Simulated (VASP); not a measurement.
# GaIr (Pm-3m) in VASP: further runs

The runs below take GaIr through single point, relaxation of cell and atoms, with PBEsol.

All numbers are computed with VASP 6.6.1; they aren't measurements. Logs are shortened: lines on timing, memory, paths and dates and some standing lists are left out, and cuts for length are marked.

**1. The cell of the first run**

The structure is cubic, space group Pm-3m (No. 221). Conventional cell: a = 3.012 Å, b = 3.012 Å, c = 3.012 Å, α = 90.00°, β = 90.00°, γ = 90.00°. Ga (site symmetry m-3m) has 8 Ir at 2.61 Å and 6 Ga at 3.01 Å within 3.4 Å. Ir (site symmetry m-3m) has 8 Ga at 2.61 Å and 6 Ir at 3.01 Å within 3.4 Å.

**2. Single point, PBEsol**

Contents of INCAR:

```
  PREC = Accurate
  ENCUT = 520
  EDIFF = 1E-7
  ISMEAR = -1
  SIGMA = 0.1
  LREAL = F
  LASPH = T
  NELM = 60
  ALGO = Normal
  ISIF = 2
  LWAVE = F
  LCHARG = F
  GGA = PS
  NBANDS = 18
```

Contents of KPOINTS:

```
Automatic mesh
0
Gamma
  16 16 16
```

Contents of POSCAR:

```
GaIr
1.0
    3.0119297603      0.0000000000      0.0000000000
    0.0000000000      3.0119297603      0.0000000000
    0.0000000000      0.0000000000      3.0119297603
Ga Ir
1 1
Direct
    0.0000000000      0.0000000000      0.0000000000
    0.5000000000      0.5000000000      0.5000000000
```

Potentials or basis: VASP PAW PBE potentials, release 64 (Ga_d, Ir).

On the command line:

```console
$ cat potpaw_PBE.64/Ga_d/POTCAR potpaw_PBE.64/Ir/POTCAR > POTCAR
$ mpirun -np 1 vasp_std > vasp.out
```

OUTCAR:

```text
PREC = Accurate
   ENCUT = 520
   EDIFF = 1E-7
   ISMEAR = -1
   LREAL = F
   LASPH = T
   NELM = 60
   ISIF = 2
   GGA = PS

 ion  position               nearest neighbor table
   1  0.000  0.000  0.000-   2 2.61   2 2.61   2 2.61   2 2.61   2 2.61   2 2.61   2 2.61   2 2.61

   2  0.500  0.500  0.500-   1 2.61   1 2.61   1 2.61   1 2.61   1 2.61   1 2.61   1 2.61   1 2.61

  LATTYP: Found a simple cubic cell.
 ALAT       =     3.0119297603

  Lattice vectors:

 A1 = (   3.0119297603,   0.0000000000,   0.0000000000)
 A2 = (   0.0000000000,   3.0119297603,   0.0000000000)
 A3 = (   0.0000000000,   0.0000000000,   3.0119297603)

Analysis of symmetry for initial positions (statically):
=====================================================================
 Subroutine PRICEL returns:
 Original cell was already a primitive cell.

 Routine SETGRP: Setting up the symmetry group for a
 simple cubic supercell.

 Subroutine GETGRP returns: Found 48 space group operations
 (whereof 48 operations were pure point group operations)
 out of a pool of 48 trial point group operations.

The static configuration has the point symmetry O_h .

Analysis of symmetry for dynamics (positions and initial velocities):
=====================================================================
 Subroutine PRICEL returns:
 Original cell was already a primitive cell.

 Routine SETGRP: Setting up the symmetry group for a
 simple cubic supercell.

 Subroutine GETGRP returns: Found 48 space group operations
 (whereof 48 operations were pure point group operations)
 out of a pool of 48 trial point group operations.

The dynamic configuration has the point symmetry O_h .

 Subroutine INISYM returns: Found 48 space group operations
 (whereof 48 operations are pure point group operations),
 and found     1 'primitive' translations

----------------------------------------------------------------------------------------

                                     Primitive cell

  volume of cell :      27.3234

  direct lattice vectors                    reciprocal lattice vectors
     3.011929760  0.000000000  0.000000000     0.332013055  0.000000000  0.000000000
     0.000000000  3.011929760  0.000000000     0.000000000  0.332013055  0.000000000
     0.000000000  0.000000000  3.011929760     0.000000000  0.000000000  0.332013055

  length of vectors
     3.011929760  3.011929760  3.011929760     0.332013055  0.332013055  0.332013055
[... 78 lines left out ...]
   LASPH  =      T    aspherical Exc in radial PAW
   ENCUT  =  520.0 eV  38.22 Ry    6.18 a.u.   5.60  5.60  5.60*2*pi/ulx,y,z
   NELM   =     60;   NELMIN=  2; NELMDL= -5     # of ELM steps
   EDIFF  = 0.1E-06   stopping-criterion for ELM
   LREAL  =      F    real-space projection
   EDIFFG = 0.1E-05   stopping-criterion for IOM
   NSW    =      0    number of steps for IOM
   IBRION =     -1    ionic relax: 0-MD 1-quasi-New 2-CG
   NFREE  =      0    steps in history (QN), initial steepest desc. (CG)
   ISIF   =      2    stress and relaxation
   ISYM   =      2    0-nonsym 1-usesym 2-fastsym
   POTIM  = 0.5000    time-step for ionic-motion
   TEBEG  =    0.0;   TEEND  =   0.0 temperature during run
   PSTRESS=    0.0 pullay stress
   NELECT =      22.0000    total number of electrons
   NUPDOWN=      -1.0000    fix difference up-down
   EMIN   =  10.00;   EMAX   =-10.00  energy-range for DOS
   EFERMI =   0.00;   METHOD = LEGACY
   ISMEAR =    -1;   SIGMA  =   0.10  broadening in eV -4-tet -1-fermi 0-gaus
   EFERMI_NEDOS =   21; number of points for ismear=-14 and -15
   IALGO  =     38    algorithm
   IMIX   =      4    mixing-type and parameters
     AMIX     =   0.40;   BMIX     =  1.00
     AMIX_MAG =   1.60;   BMIX_MAG =  1.00
  volume/ion in A,a.u.               =      13.66        92.19
  Fermi-wavevector in a.u.,A,eV,Ry     =   1.523015  2.878081 31.559735  2.319575
  Thomas-Fermi vector in A             =   2.631516
   LORBIT       =      0    0 simple, 1 ext, 2 COOP (PROOUT), +10 PAW based schemes
   GGA     = PS    functional components
   LHFCALC =     F    Hartree Fock is set to
   AEXX    =    0.0000 exact exchange contribution
   IVDW    =     0    specifies the selected vdW correction
   LEPSILON=     F    determine dielectric tensor
   LRPA    =     F    only Hartree local field effects (RPA)
 non-spin polarized calculation
  energy-cutoff  :      520.00
  volume of cell :       27.32
 maximum number of plane-waves:       756
 NGX is ok and might be reduce to    24
   NGX = 11   NGY = 11   NGZ = 11

 number of electron      22.0000013 magnetization

 Free energy of the ion-electron system (eV)
  ---------------------------------------------------
  ext. energy  EPLUGINS =         0.00000000
  ---------------------------------------------------
  free energy    TOTEN  =       -13.99827785 eV

  energy without entropy =      -13.97511892  energy(sigma->0) =      -13.98669839

 E-fermi :   9.8921     XC(G=0): -13.6099

 val. band max:        9.8814993203   @ k =   0.5000   0.5000   0.3125
 cond. band min:       9.8955423615   @ k =   0.4375   0.3750   0.3750
 fundamental gap:      0.0140430411
 Fermi energy:         9.8920555620

 k-point     1 :       0.0000    0.0000    0.0000
  band No.  band energies     occupation
      1      -5.6695      2.00000
      2      -5.6695      2.00000
      3      -5.4068      2.00000
      4      -5.4068      2.00000
      5      -5.4068      2.00000
      6      -3.0963      2.00000
[... 481 lines left out ...]
      5      -5.3959      2.00000
      6       1.4919      2.00000
[... 10 lines left out ...]
     17      22.0368      0.00000
     18      23.6345      0.00000

 [... further k-points ...]

------------------------ aborting loop because EDIFF is reached ----------------------------------------

  FORCE on cell =-STRESS in cart. coord.  units (eV):
  Direction    XX          YY          ZZ          XY          YZ          ZX
  --------------------------------------------------------------------------------------
  -------------------------------------------------------------------------------------
  Total        0.4382437      0.4382437      0.4382437     -0.0000000      0.0000000     -0.0000000
  in kB       25.6975519     25.6975519     25.6975519     -0.0000000      0.0000000     -0.0000000
  external PRESSURE =      25.6975519 kB  Pullay stress =       0.0000000 kB

 VOLUME and BASIS-vectors are now :
 -----------------------------------------------------------------------------
  energy-cutoff  :      520.00
  volume of cell :       27.32
      direct lattice vectors                 reciprocal lattice vectors
     3.011929760  0.000000000  0.000000000     0.332013055  0.000000000  0.000000000
     0.000000000  3.011929760  0.000000000     0.000000000  0.332013055  0.000000000
     0.000000000  0.000000000  3.011929760     0.000000000  0.000000000  0.332013055

 POSITION                                       TOTAL-FORCE (eV/Angst)
 -----------------------------------------------------------------------------------
      0.00000      0.00000      0.00000         0.000000      0.000000      0.000000
      1.50596      1.50596      1.50596         0.000000      0.000000      0.000000
 -----------------------------------------------------------------------------------
    total drift:                                0.000000      0.000000     -0.000000

  FREE ENERGIE OF THE ION-ELECTRON SYSTEM (eV)
  ---------------------------------------------------
  free  energy   TOTEN  =       -13.9982778497 eV

  energy  without entropy=      -13.9751189225  energy(sigma->0) =      -13.98669839
```

stdout:

```text
POSCAR found type information on POSCAR GaIr
 POSCAR found :  2 types and       2 ions
 scaLAPACK will be used
 -----------------------------------------------------------------------------
|                                                                             |
|                                                                             |
|     You enforced a specific xc type in the INCAR file but a different       |
|     I HOPE YOU KNOW WHAT YOU ARE DOING!                                     |
|                                                                             |
 -----------------------------------------------------------------------------

 LDA part: xc-table for (Slater+PW92), standard interpolation
 POSCAR, INCAR and KPOINTS ok, starting setup
 FFT: planning ... GRIDC
 FFT: planning ... GRID_SOFT
 FFT: planning ... GRID
 WAVECAR not read
 entering main loop
```

It took 77 s on 1 thread of Intel Xeon 8259CL, shared host; peak memory 0.21 GiB.

What came out:

```yaml
Free_energy: -13.9983 eV
Pressure: 2.6 GPa
Band_gap_on_the_k_mesh: zero (bands 11 and 12 overlap by 0.76 eV)
```

Levels at points of the mesh, in eV from the Fermi level:
| k point | band 9 | band 10 | band 11 | band 12 | band 13 | band 14 |
| --- | --- | --- | --- | --- | --- | --- |
| (0.00, 0.00, 0.00) | -1.45 | -1.45 | -1.45 | 3.81 | 3.81 | 3.81 |
| (0.50, 0.00, 0.00) | -3.66 | -3.66 | -1.40 | 0.26 | 8.74 | 10.98 |
| (0.50, 0.50, 0.00) | -3.49 | -2.64 | -2.64 | -0.17 | 2.86 | 3.54 |
| (0.50, 0.50, 0.50) | -1.68 | -0.07 | -0.07 | 3.47 | 3.47 | 3.47 |

Caveat: the PAW data sets were made with another functional, which shifts forces and pressure a little; spin-orbit coupling is left out, which moves the levels of the heavy elements.

**3. Single point, PBEsol**

This run uses another cell than the first one, of 13.77 Å³/atom.

Contents of INCAR:

```
ALGO     = Normal         # electronic algorithm
EDIFF    = 1E-6           # SCF threshold, eV
ENCUT    = 520            # plane-wave cutoff, eV
GGA      = PS             # functional
ISIF     = 2              # what is computed and relaxed
ISMEAR   = -1             # smearing method
LASPH    = T              # aspherical terms in the spheres
LCHARG   = F              # write CHGCAR
LREAL    = F              # projectors in reciprocal space
LWAVE    = F              # write WAVECAR
NBANDS   = 18             # bands
NELM     = 80             # most SCF steps
PREC     = Accurate       # precision mode
SIGMA    = 0.1            # smearing width, eV
```

Contents of KPOINTS:

```
k-points
0
Gamma
  16 16 16
```

Contents of POSCAR:

```
GaIr
1.0
    3.0199833308      0.0000000000      0.0000000000
    0.0000000000      3.0199833308      0.0000000000
    0.0000000000      0.0000000000      3.0199833308
Ga Ir
1 1
Direct
    0.0000000000      0.0000000000      0.0000000000
    0.5000000000      0.5000000000      0.5000000000
```

Potentials or basis: VASP PAW PBE potentials, release 64 (Ga_d, Ir).

On the command line:

```console
$ cat potpaw_PBE.64/Ga_d/POTCAR potpaw_PBE.64/Ir/POTCAR > POTCAR
$ mpirun -np 1 vasp_std > vasp.out
```

OUTCAR:

```text
EDIFF = 1E-6
   ENCUT = 520
   GGA = PS
   ISIF = 2
   ISMEAR = -1
   LASPH = T
   LREAL = F
   NELM = 80
   PREC = Accurate

 ion  position               nearest neighbor table
   1  0.000  0.000  0.000-   2 2.62   2 2.62   2 2.62   2 2.62   2 2.62   2 2.62   2 2.62   2 2.62

   2  0.500  0.500  0.500-   1 2.62   1 2.62   1 2.62   1 2.62   1 2.62   1 2.62   1 2.62   1 2.62

  LATTYP: Found a simple cubic cell.
 ALAT       =     3.0199833308
[... 691 lines left out ...]

 [... further k-points ...]

------------------------ aborting loop because EDIFF is reached ----------------------------------------

  FORCE on cell =-STRESS in cart. coord.  units (eV):
  Direction    XX          YY          ZZ          XY          YZ          ZX
  --------------------------------------------------------------------------------------
  -------------------------------------------------------------------------------------
  Total        0.0970782      0.0970782      0.0970782     -0.0000000      0.0000000      0.0000000
  in kB        5.6470142      5.6470142      5.6470142     -0.0000000      0.0000000      0.0000000
  external PRESSURE =       5.6470142 kB  Pullay stress =       0.0000000 kB

 VOLUME and BASIS-vectors are now :
 -----------------------------------------------------------------------------
  energy-cutoff  :      520.00
  volume of cell :       27.54
      direct lattice vectors                 reciprocal lattice vectors
     3.019983331  0.000000000  0.000000000     0.331127656  0.000000000  0.000000000
     0.000000000  3.019983331  0.000000000     0.000000000  0.331127656  0.000000000
     0.000000000  0.000000000  3.019983331     0.000000000  0.000000000  0.331127656

 POSITION                                       TOTAL-FORCE (eV/Angst)
 -----------------------------------------------------------------------------------
      0.00000      0.00000      0.00000         0.000000      0.000000      0.000000
      1.50999      1.50999      1.50999         0.000000      0.000000      0.000000
 -----------------------------------------------------------------------------------
    total drift:                                0.000000      0.000000     -0.000000

  FREE ENERGIE OF THE ION-ELECTRON SYSTEM (eV)
  ---------------------------------------------------
  free  energy   TOTEN  =       -14.0004561174 eV

  energy  without entropy=      -13.9771096773  energy(sigma->0) =      -13.98878290
```

OSZICAR:

```text
N       E                     dE             d eps       ncg     rms          rms(c)
DAV:   1     0.125907387595E+03    0.12591E+03   -0.11137E+04  6698   0.210E+03
DAV:   2    -0.639969422601E+01   -0.13231E+03   -0.12663E+03  5972   0.364E+02
DAV:   3    -0.144551198792E+02   -0.80554E+01   -0.79726E+01  6736   0.830E+01
DAV:   4    -0.145718356212E+02   -0.11672E+00   -0.11662E+00  6998   0.982E+00
DAV:   5    -0.145742620355E+02   -0.24264E-02   -0.24262E-02  7382   0.132E+00    0.125E+01
DAV:   6    -0.140911472814E+02    0.48311E+00   -0.16676E+00  6546   0.120E+01    0.393E+00
DAV:   7    -0.140237587572E+02    0.67389E-01   -0.11477E-01  8660   0.702E+00    0.255E+00
DAV:   8    -0.140015745036E+02    0.22184E-01   -0.24702E-02  8718   0.146E+00    0.336E-01
DAV:   9    -0.140004590792E+02    0.11154E-02   -0.18920E-03  7370   0.798E-01    0.463E-02
DAV:  10    -0.140004586108E+02    0.46833E-06   -0.95446E-05  7456   0.115E-01    0.251E-02
DAV:  11    -0.140004559267E+02    0.26842E-05   -0.13503E-05  7890   0.585E-02    0.215E-03
DAV:  12    -0.140004561174E+02   -0.19076E-06   -0.54816E-07  3678   0.100E-02
   1 F= -.14000456E+02 E0= -.13988783E+02  d E =-.233464E-01
```

stdout:

```text
POSCAR found type information on POSCAR GaIr
 POSCAR found :  2 types and       2 ions
 scaLAPACK will be used
 -----------------------------------------------------------------------------
|                                                                             |
|                                                                             |
|     You enforced a specific xc type in the INCAR file but a different       |
|     I HOPE YOU KNOW WHAT YOU ARE DOING!                                     |
|                                                                             |
 -----------------------------------------------------------------------------

 LDA part: xc-table for (Slater+PW92), standard interpolation
 POSCAR, INCAR and KPOINTS ok, starting setup
 FFT: planning ... GRIDC
 FFT: planning ... GRID_SOFT
 FFT: planning ... GRID
 WAVECAR not read
 entering main loop
```

Run time: 70 s. Hardware: 1 thread of Intel Xeon 8259CL, shared host; peak memory 0.21 GiB.

What came out:

```
Free energy            : -14.0005 eV
Pressure               : 0.6 GPa
Band gap on the k mesh : zero (bands 11 and 12 overlap by 0.76 eV)
```

Caveat: the PAW data sets were made with another functional, which shifts forces and pressure a little; spin-orbit coupling is left out, which moves the levels of the heavy elements.

**4. Single point, PBEsol**

This run uses another cell than the first one, of 13.72 Å³/atom.

Contents of INCAR:

```
ALGO = Normal
EDIFF = 1E-7
ENCUT = 520
GGA = PS
ISIF = 2
ISMEAR = -1
LASPH = T
LCHARG = F
LREAL = F
LWAVE = F
NBANDS = 18
NELM = 80
PREC = Accurate
SIGMA = 0.1
```

KPOINTS is that of step 3.

Contents of POSCAR:

```
GaIr
1.0
    3.0158806223      0.0000000000      0.0000000000
    0.0000000000      3.0158806223      0.0000000000
    0.0000000000      0.0000000000      3.0158806223
Ga Ir
1 1
Direct
    0.0000000000      0.0000000000      0.0000000000
    0.5000000000      0.5000000000      0.5000000000
```

On the command line:

```console
$ cat potpaw_PBE.64/Ga_d/POTCAR potpaw_PBE.64/Ir/POTCAR > POTCAR
$ mpirun -np 1 vasp_std > vasp.out
```

Wall time 74 s (1 thread of Intel Xeon 8259CL, shared host); peak memory 0.21 GiB.

Results (log left out):

| Property | Result |
| --- | --- |
| Free energy | -13.9997 eV |
| Pressure | 1.6 GPa |
| Band gap on the k mesh | zero (bands 11 and 12 overlap by 0.76 eV) |

Levels at points of the mesh, in eV from the Fermi level:
| k point | band 8 | band 9 | band 10 | band 11 | band 12 | band 13 | band 14 | band 15 |
| --- | --- | --- | --- | --- | --- | --- | --- | --- |
| (0.00, 0.00, 0.00) | -5.18 | -1.44 | -1.44 | -1.44 | 3.81 | 3.81 | 3.81 | 9.29 |
| (0.50, 0.00, 0.00) | -4.85 | -3.63 | -3.63 | -1.39 | 0.26 | 8.75 | 10.95 | 10.95 |
| (0.50, 0.50, 0.00) | -3.47 | -3.47 | -2.62 | -2.62 | -0.17 | 2.85 | 3.52 | 8.36 |
| (0.50, 0.50, 0.50) | -6.70 | -1.68 | -0.07 | -0.07 | 3.47 | 3.47 | 3.47 | 6.29 |

Caveat: the PAW data sets were made with another functional, which shifts forces and pressure a little; spin-orbit coupling is left out, which moves the levels of the heavy elements.

**5. Relaxation of cell and atoms, PBEsol**

This run uses another cell than the first one, of 13.55 Å³/atom.

Contents of INCAR:

```
SYSTEM = GaIr
  ALGO = Normal
  EDIFF = 1E-6
  EDIFFG = -0.002
  ENCUT = 600
  GGA = PS
  IBRION = 2
  ISIF = 3
  ISMEAR = -1
  LASPH = .True.
  LCHARG = .False.
  LREAL = .False.
  LWAVE = .False.
  NELM = 80
  NSW = 100
  PREC = Accurate
  SIGMA = 0.1
```

Contents of KPOINTS:

```
k-points
0
Gamma
  16 16 16
  0 0 0
```

Contents of POSCAR:

```
GaIr
1.0
    3.0040000000      0.0000000000      0.0000000000
    0.0000000000      3.0040000000      0.0000000000
    0.0000000000      0.0000000000      3.0040000000
Ga Ir
1 1
Direct
    0.0000000000      0.0000000000      0.0000000000
    0.5000000000      0.5000000000      0.5000000000
```

On the command line:

```console
$ cat potpaw_PBE.64/Ga_d/POTCAR potpaw_PBE.64/Ir/POTCAR > POTCAR
$ mpirun -np 1 vasp_std > vasp.out
```

Run time: 3.1 min. Hardware: 1 thread of Intel Xeon 8259CL, shared host; peak memory 0.23 GiB.

It converged, with:

- Free energy: -14.0003 eV
- Relaxed volume: 13.80 Å³/atom
- Relaxed cell: a = 3.022 Å, b = 3.022 Å, c = 3.022 Å, α = 90.00°, β = 90.00°, γ = 90.00°
- Space group after relaxing (to 0.1 Å): Pm-3m (No. 221)
- Energy gained by relaxing: 3.5 meV/atom
- Ionic steps: 5
- Pressure after relaxing: 0.0 GPa
- Band gap on the k mesh: zero (bands 11 and 12 overlap by 0.76 eV)

The path:
```csv
step,energy change (eV),largest force (eV/Å),pressure (GPa),volume (Å³)
1,0.0000,0.0000,4.67,27.11
2,0.0230,0.0000,-8.68,28.69
3,-0.0071,0.0000,-0.07,27.62
4,-0.0071,0.0000,0.12,27.61
5,-0.0071,0.0000,0.00,27.61
```

Final structure:
```
Ga Ir
1.0
     3.02235    0.00000    0.00000
     0.00000    3.02235    0.00000
     0.00000    0.00000    3.02235
Ga Ir
1 1
Direct
  0.00000 0.00000 0.00000
  0.50000 0.50000 0.50000
```

Levels at points of the mesh, in eV from the Fermi level:
| k point | band 8 | band 9 | band 10 | band 11 | band 12 | band 13 | band 14 | band 15 |
| --- | --- | --- | --- | --- | --- | --- | --- | --- |
| (0.00, 0.00, 0.00) | -5.13 | -1.43 | -1.43 | -1.43 | 3.81 | 3.81 | 3.81 | 9.20 |
| (0.50, 0.00, 0.00) | -4.79 | -3.60 | -3.60 | -1.38 | 0.26 | 8.75 | 10.89 | 10.89 |
| (0.50, 0.50, 0.00) | -3.43 | -3.43 | -2.59 | -2.59 | -0.17 | 2.82 | 3.47 | 8.33 |
| (0.50, 0.50, 0.50) | -6.64 | -1.69 | -0.06 | -0.06 | 3.46 | 3.46 | 3.46 | 6.24 |

Caveat: the PAW data sets were made with another functional, which shifts forces and pressure a little; spin-orbit coupling is left out, which moves the levels of the heavy elements. Zero-point motion and thermal expansion aren't in these numbers.

[end of part 1 of 2]
